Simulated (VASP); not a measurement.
# How plane-wave cutoff and number of MPI ranks change a VASP run on Sb2Pt (Geversite), part 3 of 3

Aim: find what the plane-wave cutoff and number of MPI ranks change for Sb2Pt (Geversite), and what they cost. The series runs use PBE. The start is a cell from a database of measured crystal structures.

VASP 6.6.1; PBE; plane waves and PAW (Sb, Pt).

Still holding for the runs below: The k-mesh is coarse for a metal.

So far. Step 9 (Plane-wave cutoff: ENCUT = 460): Against the run before the energy moves by -0.10 meV an atom and the pressure by +0.10 GPa, after 13 cycles in 16 s.

### Step 11. Number of MPI ranks: 1 ranks

This step: PBE; plane waves and PAW (Sb, Pt) (VASP 6.6.1).

The same run on more MPI ranks shows how well it scales.

Input file INCAR:

```
SYSTEM = Sb2Pt
PREC = Accurate
ENCUT = 400
EDIFF = 1E-06
NELM = 100
ISMEAR = -1
SIGMA = 0.05
LREAL = .FALSE.
ALGO = Normal
GGA = PE
NBANDS = 52
LASPH = .TRUE.
LORBIT = 11
LWAVE = .FALSE.
LCHARG = .FALSE.
ISIF = 2
```

Input file POSCAR:

```
Sb2Pt
1.0
    6.4423000000      0.0000000000      0.0000000000
    0.0000000000      6.4423000000      0.0000000000
    0.0000000000      0.0000000000      6.4423000000
Sb Pt
8 4
Direct
    0.3753000000      0.3753000000      0.3753000000
    0.1247000000      0.6247000000      0.8753000000
    0.8753000000      0.1247000000      0.6247000000
    0.6247000000      0.8753000000      0.1247000000
    0.6247000000      0.6247000000      0.6247000000
    0.8753000000      0.3753000000      0.1247000000
    0.1247000000      0.8753000000      0.3753000000
    0.3753000000      0.1247000000      0.8753000000
    0.0000000000      0.0000000000      0.0000000000
    0.5000000000      0.0000000000      0.5000000000
    0.5000000000      0.5000000000      0.0000000000
    0.0000000000      0.5000000000      0.5000000000
```

Input file KPOINTS:

```
Automatic mesh
0
Gamma
3 3 3
0 0 0
```

PAW data sets: Sb and Pt (PBE family, release 64).

Launch:

```
mpirun -np 1 vasp_std
```

Output:

```text
[banner, memory and clock lines left out]
running    1 mpi-ranks, on    1 nodes
 distrk:  each k-point on    1 cores,    1 groups
 distr:  one band on    1 cores,    1 groups

 POSCAR found type information on POSCAR SbPt
 POSCAR found :  2 types and      12 ions
 LDA part: xc-table for (Slater+PW92), standard interpolation
 POSCAR, INCAR and KPOINTS ok, starting setup
 FFT: planning ... GRIDC
 FFT: planning ... GRID_SOFT
 FFT: planning ... GRID
 WAVECAR not read
 entering main loop
       N       E                     dE             d eps       ncg     rms          rms(c)
DAV:   1     0.427803306383E+03    0.42780E+03   -0.26610E+04   416   0.106E+03
DAV:   2    -0.368111470741E+02   -0.46461E+03   -0.44170E+03   496   0.224E+02
DAV:   3    -0.642666617633E+02   -0.27456E+02   -0.26653E+02   476   0.580E+01
DAV:   4    -0.648398138017E+02   -0.57315E+00   -0.56806E+00   496   0.885E+00
DAV:   5    -0.648525619663E+02   -0.12748E-01   -0.12726E-01   480   0.138E+00    0.176E+01
DAV:   6    -0.633499790675E+02    0.15026E+01   -0.92674E+00   452   0.167E+01    0.715E+00
DAV:   7    -0.629208049638E+02    0.42917E+00   -0.17384E+00   456   0.749E+00    0.555E+00
DAV:   8    -0.628191600295E+02    0.10164E+00   -0.27047E-01   488   0.212E+00    0.780E-01
DAV:   9    -0.628100791054E+02    0.90809E-02   -0.37739E-02   456   0.105E+00    0.330E-01
DAV:  10    -0.628106436713E+02   -0.56457E-03   -0.36126E-03   448   0.253E-01    0.765E-02
DAV:  11    -0.628105884792E+02    0.55192E-04   -0.34862E-04   504   0.897E-02    0.478E-02
DAV:  12    -0.628105724273E+02    0.16052E-04   -0.50741E-05   464   0.393E-02    0.166E-02
DAV:  13    -0.628105725792E+02   -0.15190E-06   -0.42128E-06   396   0.689E-03
   1 F= -.62810573E+02 E0= -.62796373E+02  d E =-.283983E-01
```

The job ended after 44 s (1 MPI rank of Intel Xeon Platinum 8375C at 2.90GHz (Ice Lake), shared host; peak memory 0.26 GiB).

From OUTCAR (step 11):

```text
   ENCUT  =  400.0 eV  29.40 Ry    5.42 a.u.  10.51 10.51 10.51*2*pi/ulx,y,z

   NELECT =      80.0000    total number of electrons

 E-fermi :   9.4434

 k-point     1 :       0.0000    0.0000    0.0000
  band No.  band energies     occupation
    ...
     39       8.8072      1.99999
     40       8.8072      1.99999
     41       9.3688      1.63288
     42       9.3688      1.63287
     43       9.3688      1.63287
     44      10.2818      0.00000
     45      12.6367      0.00000
     46      12.6367      0.00000
     47      12.6367      0.00000
     48      13.8185      0.00000
    ...

  Total        9.7377748      9.7377748      9.7377748     -0.0000000     -0.0000000      0.0000000
  in kB       58.3508887     58.3508887     58.3508887     -0.0000000     -0.0000000      0.0000000
  external PRESSURE =      58.3508887 kB  Pullay stress =       0.0000000 kB

 POSITION                                       TOTAL-FORCE (eV/Angst)
 -----------------------------------------------------------------------------------
      2.41780      2.41780      2.41780        -0.070539     -0.070539     -0.070539
      0.80335      4.02450      5.63895         0.070539      0.070539     -0.070539
      5.63895      0.80335      4.02450        -0.070539      0.070539      0.070539
      4.02450      5.63895      0.80335         0.070539     -0.070539      0.070539
      4.02450      4.02450      4.02450         0.070539      0.070539      0.070539
      5.63895      2.41780      0.80335        -0.070539     -0.070539      0.070539
      0.80335      5.63895      2.41780         0.070539     -0.070539     -0.070539
      2.41780      0.80335      5.63895        -0.070539      0.070539     -0.070539
      0.00000      0.00000      0.00000         0.000000      0.000000      0.000000
      3.22115      0.00000      3.22115         0.000000      0.000000      0.000000
      3.22115      3.22115      0.00000         0.000000      0.000000      0.000000
      0.00000      3.22115      3.22115         0.000000      0.000000      0.000000
 -----------------------------------------------------------------------------------
    total drift:                                0.000000     -0.000000     -0.000000

  FREE ENERGIE OF THE ION-ELECTRON SYSTEM (eV)
  ---------------------------------------------------
  free  energy   TOTEN  =       -62.8105725792 eV

  energy  without entropy=      -62.7821742808  energy(sigma->0) =      -62.79637343

[... 6 parts as in an earlier step ...]

[... 8 further parts left out ...]
```

Numbers from this step:

| Quantity | Value |
| --- | --- |
| free energy (TOTEN) | -62.8106 eV |
| energy at zero smearing | -62.7964 eV |
| pressure | 5.835 GPa |

The series starts at -5.2330 eV an atom and 5.84 GPa, after 13 cycles in 44 s.

### Step 12. Number of MPI ranks: 2 ranks

Changes to INCAR since step 11:

```diff
@@ -15,2 +15,3 @@
 LCHARG = .FALSE.
+KPAR = 2
 ISIF = 2
```

POSCAR is that of step 11.

KPOINTS is that of step 11.

Launch:

```
mpirun -np 2 vasp_std
```

Output:

```text
[banner, memory and clock lines left out]
running    2 mpi-ranks, on    1 nodes
[...]
LDA part: xc-table for (Slater+PW92), standard interpolation
 POSCAR, INCAR and KPOINTS ok, starting setup
[...]
entering main loop
       N       E                     dE             d eps       ncg     rms          rms(c)
[... 5 cycles as in an earlier step ...]
DAV:   6    -0.633499790677E+02    0.15026E+01   -0.92674E+00   452   0.167E+01    0.715E+00
DAV:   7    -0.629208049641E+02    0.42917E+00   -0.17384E+00   456   0.749E+00    0.555E+00
DAV:   8    -0.628191600288E+02    0.10164E+00   -0.27047E-01   488   0.212E+00    0.780E-01
DAV:   9    -0.628100791055E+02    0.90809E-02   -0.37739E-02   456   0.105E+00    0.330E-01
DAV:  10    -0.628106436718E+02   -0.56457E-03   -0.36126E-03   448   0.253E-01    0.765E-02
DAV:  11    -0.628105884791E+02    0.55193E-04   -0.34862E-04   504   0.897E-02    0.478E-02
DAV:  12    -0.628105724274E+02    0.16052E-04   -0.50741E-05   464   0.393E-02    0.166E-02
DAV:  13    -0.628105725786E+02   -0.15121E-06   -0.42127E-06   396   0.689E-03
   1 F= -.62810573E+02 E0= -.62796373E+02  d E =-.283983E-01
```

Elapsed: 28 s, on 2 MPI ranks; peak memory 0.5 GiB.

Parts of OUTCAR (step 12):

```text
  Total        9.7377748      9.7377748      9.7377748     -0.0000000      0.0000000      0.0000000
  in kB       58.3508884     58.3508884     58.3508884     -0.0000000      0.0000000      0.0000000
  external PRESSURE =      58.3508884 kB  Pullay stress =       0.0000000 kB

 POSITION                                       TOTAL-FORCE (eV/Angst)
 -----------------------------------------------------------------------------------
      2.41780      2.41780      2.41780        -0.070539     -0.070539     -0.070539
      0.80335      4.02450      5.63895         0.070539      0.070539     -0.070539
      5.63895      0.80335      4.02450        -0.070539      0.070539      0.070539
      4.02450      5.63895      0.80335         0.070539     -0.070539      0.070539
      4.02450      4.02450      4.02450         0.070539      0.070539      0.070539
      5.63895      2.41780      0.80335        -0.070539     -0.070539      0.070539
      0.80335      5.63895      2.41780         0.070539     -0.070539     -0.070539
      2.41780      0.80335      5.63895        -0.070539      0.070539     -0.070539
      0.00000      0.00000      0.00000         0.000000      0.000000     -0.000000
      3.22115      0.00000      3.22115         0.000000      0.000000     -0.000000
      3.22115      3.22115      0.00000         0.000000      0.000000     -0.000000
      0.00000      3.22115      3.22115         0.000000      0.000000     -0.000000
 -----------------------------------------------------------------------------------
    total drift:                                0.000000     -0.000000     -0.000000

  FREE ENERGIE OF THE ION-ELECTRON SYSTEM (eV)
  ---------------------------------------------------
  free  energy   TOTEN  =       -62.8105725786 eV

  energy  without entropy=      -62.7821742802  energy(sigma->0) =      -62.79637343

[... 2 parts as in an earlier step ...]

[... 1 further part left out ...]
[key lines of the parts left out:]
E-fermi :   9.4434
```

Against the first of the series the energy stays within 0.01 meV an atom and the pressure within 0.01 GPa, after 13 cycles in 28 s.

### Step 13. Number of MPI ranks: 4 ranks

Changes to INCAR since step 12:

```diff
@@ -16,2 +16,3 @@
 KPAR = 2
+NCORE = 2
 ISIF = 2
```

POSCAR is that of step 12.

KPOINTS is that of step 12.

Launch:

```
mpirun -np 4 vasp_std
```

Output:

```text
[banner, memory and clock lines left out]
running    4 mpi-ranks, on    1 nodes
[...]
LDA part: xc-table for (Slater+PW92), standard interpolation
 POSCAR, INCAR and KPOINTS ok, starting setup
[...]
entering main loop
       N       E                     dE             d eps       ncg     rms          rms(c)
DAV:   1     0.427803306384E+03    0.42780E+03   -0.26610E+04   416   0.106E+03
[... 1 cycle as in an earlier step ...]
DAV:   3    -0.642666617625E+02   -0.27456E+02   -0.26653E+02   476   0.580E+01
DAV:   4    -0.648398138019E+02   -0.57315E+00   -0.56806E+00   496   0.885E+00
[... 1 cycle as in an earlier step ...]
DAV:   6    -0.633499790680E+02    0.15026E+01   -0.92674E+00   452   0.167E+01    0.715E+00
DAV:   7    -0.629208049645E+02    0.42917E+00   -0.17384E+00   456   0.749E+00    0.555E+00
DAV:   8    -0.628191600283E+02    0.10164E+00   -0.27047E-01   488   0.212E+00    0.780E-01
DAV:   9    -0.628100791071E+02    0.90809E-02   -0.37739E-02   456   0.105E+00    0.330E-01
DAV:  10    -0.628106436725E+02   -0.56457E-03   -0.36126E-03   448   0.253E-01    0.765E-02
DAV:  11    -0.628105884801E+02    0.55192E-04   -0.34862E-04   504   0.897E-02    0.478E-02
DAV:  12    -0.628105724282E+02    0.16052E-04   -0.50741E-05   464   0.393E-02    0.166E-02
DAV:  13    -0.628105725800E+02   -0.15189E-06   -0.42128E-06   396   0.689E-03
   1 F= -.62810573E+02 E0= -.62796373E+02  d E =-.283983E-01
```

The job ended after 17 s (4 MPI ranks; peak memory 0.73 GiB; 63 s of CPU time).

OUTCAR, selected parts (step 13):

```text
  Total        9.7377748      9.7377748      9.7377748      0.0000000     -0.0000000      0.0000000
  in kB       58.3508888     58.3508888     58.3508888      0.0000000     -0.0000000      0.0000000
  external PRESSURE =      58.3508888 kB  Pullay stress =       0.0000000 kB

 POSITION                                       TOTAL-FORCE (eV/Angst)
 -----------------------------------------------------------------------------------
      2.41780      2.41780      2.41780        -0.070539     -0.070539     -0.070539
      0.80335      4.02450      5.63895         0.070539      0.070539     -0.070539
      5.63895      0.80335      4.02450        -0.070539      0.070539      0.070539
      4.02450      5.63895      0.80335         0.070539     -0.070539      0.070539
      4.02450      4.02450      4.02450         0.070539      0.070539      0.070539
      5.63895      2.41780      0.80335        -0.070539     -0.070539      0.070539
      0.80335      5.63895      2.41780         0.070539     -0.070539     -0.070539
      2.41780      0.80335      5.63895        -0.070539      0.070539     -0.070539
      0.00000      0.00000      0.00000        -0.000000      0.000000      0.000000
      3.22115      0.00000      3.22115        -0.000000      0.000000      0.000000
      3.22115      3.22115      0.00000        -0.000000      0.000000      0.000000
      0.00000      3.22115      3.22115        -0.000000      0.000000      0.000000
 -----------------------------------------------------------------------------------
    total drift:                                0.000000     -0.000000     -0.000000

  FREE ENERGIE OF THE ION-ELECTRON SYSTEM (eV)
  ---------------------------------------------------
  free  energy   TOTEN  =       -62.8105725800 eV

  energy  without entropy=      -62.7821742816  energy(sigma->0) =      -62.79637343

[... 2 parts as in an earlier step ...]

[... 1 further part left out ...]
[key lines of the parts left out:]
E-fermi :   9.4434
```

Against the first of the series the energy stays within 0.01 meV an atom and the pressure within 0.01 GPa, after 13 cycles in 17 s.

### Step 14. Number of MPI ranks: 8 ranks

Changes to INCAR since step 13:

```diff
@@ -16,3 +16,3 @@
 KPAR = 2
-NCORE = 2
+NCORE = 4
 ISIF = 2
```

POSCAR is that of step 13.

KPOINTS is that of step 13.

Launch:

```
mpirun -np 8 vasp_std
```

Output:

```text
[... set-up lines as in an earlier step ...]
 entering main loop
       N       E                     dE             d eps       ncg     rms          rms(c)
DAV:   1     0.427803306380E+03    0.42780E+03   -0.26610E+04   416   0.106E+03
DAV:   2    -0.368111470740E+02   -0.46461E+03   -0.44170E+03   496   0.224E+02
DAV:   3    -0.642666617636E+02   -0.27456E+02   -0.26653E+02   476   0.580E+01
DAV:   4    -0.648398138018E+02   -0.57315E+00   -0.56806E+00   496   0.885E+00
DAV:   5    -0.648525619666E+02   -0.12748E-01   -0.12726E-01   480   0.138E+00    0.176E+01
DAV:   6    -0.633499790685E+02    0.15026E+01   -0.92674E+00   452   0.167E+01    0.715E+00
[... 1 cycle as in an earlier step ...]
DAV:   8    -0.628191600300E+02    0.10164E+00   -0.27047E-01   488   0.212E+00    0.780E-01
DAV:   9    -0.628100791070E+02    0.90809E-02   -0.37739E-02   456   0.105E+00    0.330E-01
DAV:  10    -0.628106436720E+02   -0.56456E-03   -0.36126E-03   448   0.253E-01    0.765E-02
DAV:  11    -0.628105884798E+02    0.55192E-04   -0.34862E-04   504   0.897E-02    0.478E-02
DAV:  12    -0.628105724276E+02    0.16052E-04   -0.50741E-05   464   0.393E-02    0.166E-02
DAV:  13    -0.628105725799E+02   -0.15237E-06   -0.42128E-06   396   0.689E-03
   1 F= -.62810573E+02 E0= -.62796373E+02  d E =-.283983E-01
```

Run time: 12 s. Hardware: 8 MPI ranks; peak memory 1.3 GiB.

OUTCAR, selected parts (step 14):

```text
  Total        9.7377749      9.7377749      9.7377749      0.0000000     -0.0000000     -0.0000000
  in kB       58.3508890     58.3508890     58.3508890      0.0000000     -0.0000000     -0.0000000
  external PRESSURE =      58.3508890 kB  Pullay stress =       0.0000000 kB

  FREE ENERGIE OF THE ION-ELECTRON SYSTEM (eV)
  ---------------------------------------------------
  free  energy   TOTEN  =       -62.8105725799 eV

  energy  without entropy=      -62.7821742815  energy(sigma->0) =      -62.79637343

[... 3 parts as in an earlier step ...]

[... 1 further part left out ...]
[key lines of the parts left out:]
E-fermi :   9.4434
```

Against the first of the series the energy stays within 0.01 meV an atom and the pressure within 0.01 GPa, after 13 cycles in 12 s.

### Step 15. The number of MPI ranks series as a table

This step: convergence of PBE results with the layout; plane waves and PAW (VASP 6.6.1).

This step runs nothing: it gathers the runs above.

Differences are taken from the run with 1 ranks. Results of the series, by row:

```
setting     status  energy less the reference (meV/atom)  pressure (GPa)  largest force difference (meV/Å)  SCF cycles  wall time (s)
1 ranks  converged                                     0           5.835                                 0          13             44
2 ranks  converged                                     0           5.835                                 0          13             28
4 ranks  converged                                     0           5.835                                 0          13           16.6
8 ranks  converged                                     0           5.835                                 0          13           12.2
```

### Step 16. What came out

- plane-wave cutoff from which the energy stays within 10 meV/atom of the reference: ENCUT = 210
- plane-wave cutoff from which the energy stays within 1 meV/atom of the reference: ENCUT = 370
- plane-wave cutoff from which the pressure stays within 0.2 GPa of the reference: ENCUT = 260
- spread of the pressure over the plane-wave cutoff: 71.6 GPa
- spread of the energy over the plane-wave cutoff: 261 meV/atom
- wall time from fewest to most ranks: 44 s to 12 s

In words: From ENCUT = 370 on, the energy stays within 1 meV an atom of the reference, at 77 % of its time. The pressure holds within 0.2 GPa from ENCUT = 260 on. These cutoffs are 0.6 to 2 times the default of the data sets, about 230 eV; at the default the run is off by +1.9 meV an atom, -0.95 GPa, 0.7 meV/Å in forces, and at 1.3 times by -2.1 meV an atom, -0.17 GPa, 0.7 meV/Å in forces. Energy differences between like cells converge faster than these totals. On 8 ranks the run uses the cores at 45 % of the efficiency of 1. Differences are taken from the run with ENCUT = 460, which is itself not the exact limit. Going from 1 ranks to 8 ranks shortens the run by a factor of 3.6; on a shared host such times are rough. The runs at ENCUT = 140; ENCUT = 170; ENCUT = 210 are over 30 meV an atom or 2 GPa off and describe the material poorly.

[Lines on the potential files, build, host, timing and source positions are cut from VASP's logs without a mark.]

[Logs are printed without paths, hosts, clocks, repeated set-up lines and the standing remarks that a program may print on its own settings, such as how far it seeks lower states.]

[Hosts, paths, dates, database ids (printed as entryN), source tags and the programs' standing remarks are cut or masked in the printed files.]

[A measured line is paired with the nearest computed mode of its activity, which favours agreement.]

[In band tables of VASP the shares of atoms and orbitals are scaled to a sum of 1 inside the atoms' spheres.]
